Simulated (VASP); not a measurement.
# CeP2Pd2 (I4/mmm) in VASP: single point with PBEsol+D3(BJ)

Aim: the single point of CeP2Pd2 with PBEsol+D3(BJ).

Everything below comes from runs of VASP 6.6.1. Logs are shortened: lines on timing, memory, paths and dates and some standing lists are left out, and cuts for length are marked.

## Step 1: Starting point

The structure is tetragonal, space group I4/mmm (No. 139). Conventional cell: a = 4.136 Å, b = 4.136 Å, c = 10.032 Å, α = 90.00°, β = 90.00°, γ = 90.00°. Around Ce (site symmetry 4/mmm) lie 8 P at 3.13 Å and 8 Pd at 3.25 Å. P (site symmetry 4mm) has 1 P at 2.24 Å and 4 Pd at 2.49 Å as nearest neighbours. Around Pd (site symmetry -4m2) lie 4 P at 2.49 Å.

The cell is a database's computed one.

## Step 2: Single point, PBEsol+D3(BJ), collinear spin, typed start

Contents of INCAR:

```
PREC = Accurate ; ENCUT = 520
EDIFF = 1E-7 ; ISMEAR = 0
SIGMA = 0.1 ; LREAL = F
LASPH = T ; NELM = 150
ALGO = Normal ; ISIF = 2
LWAVE = F ; LCHARG = F
ISPIN = 2 ; MAGMOM = 1 0 0 0 0
LORBIT = 11 ; LMAXMIX = 6
GGA = PS ; IVDW = 12
NBANDS = 33
```

Contents of KPOINTS:

```
regular mesh
0
Gamma
  6 6 6
```

Contents of POSCAR:

```
CeP2Pd2
1.0
   -2.0679780700      2.0679780700      5.0159599700
    2.0679780700     -2.0679780700      5.0159599700
    2.0679780700      2.0679780700     -5.0159599700
Ce P Pd
1 2 2
Direct
    0.0000000000      0.0000000000      0.0000000000
    0.3885570300      0.3885570300      0.0000000000
    0.6114429700      0.6114429700      0.0000000000
    0.7500000000      0.2500000000      0.5000000000
    0.2500000000      0.7500000000      0.5000000000
```

Potentials or basis: VASP PAW PBE potentials, release 64 (Ce, P, Pd).

Launch:

```sh
cat potpaw_PBE.64/Ce/POTCAR potpaw_PBE.64/P/POTCAR potpaw_PBE.64/Pd/POTCAR > POTCAR
mpirun -np 1 vasp_std > vasp.out
```

OUTCAR:

```text
PREC = Accurate
   ENCUT = 520
   EDIFF = 1E-7
   ISMEAR = 0
   LREAL = F
   LASPH = T
   NELM = 150
   ISIF = 2
   ISPIN = 2
   LORBIT = 11
   GGA = PS
   IVDW = 12
 IVDW          = 12

 ion  position               nearest neighbor table
   1  0.000  0.000  0.000-   4 3.25   5 3.25   4 3.25   5 3.25   4 3.25   5 3.25   4 3.25   5 3.25

   2  0.389  0.389  0.000-   3 2.24   4 2.49   5 2.49   5 2.49   4 2.49
   3  0.611  0.611  0.000-   2 2.24   4 2.49   5 2.49   4 2.49   5 2.49
   4  0.750  0.250  0.500-   2 2.49   3 2.49   2 2.49   3 2.49   5 2.92   5 2.92   5 2.92   5 2.92
                             1 3.25   1 3.25   1 3.25   1 3.25
   5  0.250  0.750  0.500-   2 2.49   3 2.49   2 2.49   3 2.49   4 2.92   4 2.92   4 2.92   4 2.92
                             1 3.25   1 3.25   1 3.25   1 3.25

  LATTYP: Found a body centered tetragonal cell.
 ALAT       =     4.1359561400
 C/A-ratio  =     2.4255382795

  Lattice vectors:

 A1 = (  -2.0679780700,   2.0679780700,   5.0159599700)
 A2 = (   2.0679780700,  -2.0679780700,   5.0159599700)
 A3 = (   2.0679780700,   2.0679780700,  -5.0159599700)

Analysis of symmetry for initial positions (statically):
=====================================================================
 Subroutine PRICEL returns:
 Original cell was already a primitive cell.

 Routine SETGRP: Setting up the symmetry group for a
 body centered tetragonal supercell.

 Subroutine GETGRP returns: Found 16 space group operations
 (whereof 16 operations were pure point group operations)
 out of a pool of 16 trial point group operations.

The static configuration has the point symmetry D_4h.

Analysis of symmetry for dynamics (positions and initial velocities):
=====================================================================
 Subroutine PRICEL returns:
 Original cell was already a primitive cell.

 Routine SETGRP: Setting up the symmetry group for a
 body centered tetragonal supercell.

 Subroutine GETGRP returns: Found 16 space group operations
 (whereof 16 operations were pure point group operations)
 out of a pool of 16 trial point group operations.

The dynamic configuration has the point symmetry D_4h.

Analysis of structural, dynamic, and magnetic symmetry:
=====================================================================
 Subroutine PRICEL returns:
 Original cell was already a primitive cell.

 Routine SETGRP: Setting up the symmetry group for a
 body centered tetragonal supercell.

 Subroutine GETGRP returns: Found 16 space group operations
 (whereof 16 operations were pure point group operations)
 out of a pool of 16 trial point group operations.

The overall configuration has the point symmetry D_4h.
[... 145 lines left out ...]

 Free energy of the ion-electron system (eV)
  ---------------------------------------------------
  ext. energy  EPLUGINS =         0.00000000
  ---------------------------------------------------
  free energy    TOTEN  =       -35.06642620 eV

  energy without entropy =      -35.04152350  energy(sigma->0) =      -35.05397485

 E-fermi :   9.9674     XC(G=0): -12.0087

 val. band max:        9.9547474212   @ k =  -0.3333  -0.3333   0.1667
 cond. band min:       9.9793820764   @ k =   0.5000   0.5000   0.0000
 fundamental gap:      0.0246346551
 Fermi energy:         9.9673644744

 spin component 1

 k-point     1 :       0.0000    0.0000    0.0000
  band No.  band energies     occupation
      1     -24.8435      1.00000
      2      -7.7355      1.00000
      3      -7.5717      1.00000
      4      -7.5717      1.00000
      5      -3.4196      1.00000
      6      -0.1440      1.00000
[... 853 lines left out ...]
     32      13.1715      0.00000
     33      13.3587      0.00000

 [... further k-points ...]

 spin component 2

 k-point     1 :       0.0000    0.0000    0.0000
  band No.  band energies     occupation
      1     -24.7197      1.00000
      2      -7.6548      1.00000
      3      -7.4689      1.00000
      4      -7.4689      1.00000
      5      -3.4204      1.00000
      6      -0.1490      1.00000
[... 853 lines left out ...]
     32      13.2022      0.00000
     33      13.3844      0.00000

 [... further k-points ...]

------------------------ aborting loop because EDIFF is reached ----------------------------------------

 Edisp (eV)   -2.63757

 E8    (eV) :    -1.7861

  FORCE on cell =-STRESS in cart. coord.  units (eV):
  Direction    XX          YY          ZZ          XY          YZ          ZX
  --------------------------------------------------------------------------------------
  -------------------------------------------------------------------------------------
  Total      -6.31985    -6.31985    -5.51829     0.00000     0.00000    -0.00000
  in kB    -118.00809  -118.00809  -103.04074     0.00000     0.00000    -0.00000
  external pressure =     -113.02 kB  Pullay stress =        0.00 kB

 VOLUME and BASIS-vectors are now :
 -----------------------------------------------------------------------------
  energy-cutoff  :      520.00
  volume of cell :       85.80
      direct lattice vectors                 reciprocal lattice vectors
    -2.067978070  2.067978070  5.015959970     0.000000000  0.241782061  0.099681816
     2.067978070 -2.067978070  5.015959970     0.241782061  0.000000000  0.099681816
     2.067978070  2.067978070 -5.015959970     0.241782061  0.241782061  0.000000000

 POSITION                                       TOTAL-FORCE (eV/Angst)
 -----------------------------------------------------------------------------------
      0.00000      0.00000      0.00000         0.000000      0.000000      0.000000
      0.00000      0.00000      3.89797         0.000000      0.000000     -0.210507
      0.00000      0.00000      6.13395        -0.000000     -0.000000      0.210507
      0.00000      2.06798      2.50798         0.000000      0.000000      0.000000
      2.06798      0.00000      2.50798         0.000000      0.000000      0.000000
 -----------------------------------------------------------------------------------
    total drift:                                0.000000     -0.000000      0.000000

  FREE ENERGIE OF THE ION-ELECTRON SYSTEM (eV)
  ---------------------------------------------------
  free  energy   TOTEN  =       -37.7039918185 eV

  energy  without entropy=      -37.6790891118  energy(sigma->0) =      -37.69154047

 total charge

# of ion       s       p       d       f       tot
--------------------------------------------------
    1        2.011   5.697   0.816   1.052   9.575
    2        1.003   1.400   0.000   0.000   2.404
    3        1.003   1.400   0.000   0.000   2.404
    4        0.447   0.576   8.615   0.000   9.637
    5        0.447   0.576   8.615   0.000   9.637
--------------------------------------------------
tot          4.910   9.649  18.046   1.052  33.656

 magnetization (x)

# of ion       s       p       d       f       tot
--------------------------------------------------
    1       -0.001  -0.001   0.005   0.251   0.255
    2       -0.001  -0.003   0.000   0.000  -0.004
    3       -0.001  -0.003   0.000   0.000  -0.004
    4       -0.000  -0.000  -0.008   0.000  -0.008
    5       -0.000  -0.000  -0.008   0.000  -0.008
--------------------------------------------------
tot         -0.003  -0.008  -0.011   0.251   0.230
```

stdout:

```text
POSCAR found type information on POSCAR CeP Pd
 POSCAR found :  3 types and       5 ions
 scaLAPACK will be used
 -----------------------------------------------------------------------------
|                                                                             |
|                                                                             |
|     You enforced a specific xc type in the INCAR file but a different       |
|     I HOPE YOU KNOW WHAT YOU ARE DOING!                                     |
|                                                                             |
 -----------------------------------------------------------------------------

 LDA part: xc-table for (Slater+PW92), standard interpolation
 POSCAR, INCAR and KPOINTS ok, starting setup
 FFT: planning ... GRIDC
 FFT: planning ... GRID_SOFT
 FFT: planning ... GRID
 WAVECAR not read
 entering main loop
```

It took 7.9 min on 1 thread of Intel Xeon Platinum 8559C (Emerald Rapids), shared host; peak memory 0.52 GiB.

Results:

```yaml
Free_energy: -37.7040 eV
Pressure: -11.3 GPa
Largest_force: 0.211 eV/Å
Band_gap_on_the_k_mesh: none (metal or under the smearing width)
Net_moment: 0.25 μB per cell
Site_moments: Ce +0.26; P -0.00; Pd -0.01 μB
Valence_electrons_inside_the_program's_atomic_spheres: Ce 9.57; P 2.40; Pd 9.64
Dispersion_energy_per_atom: -0.528 eV
```

Forces in eV/Å, atoms in the order of the input:
```
Ce   0.000  0.000  0.000
P    0.000  0.000 -0.211
P    0.000  0.000  0.211
Pd   0.000  0.000  0.000
Pd   0.000  0.000  0.000
```

Caveat: the magnetic or orbital state may not be the lowest; the PAW data sets were made with another functional, which shifts forces and pressure a little; spin-orbit coupling is left out, which moves the levels of the heavy elements; without U or exact exchange the f levels are misplaced, which can shift volumes; pairwise dispersion overbinds metals, which lowers pressure and volume. The state reached can hang on the start; a lower one may exist.
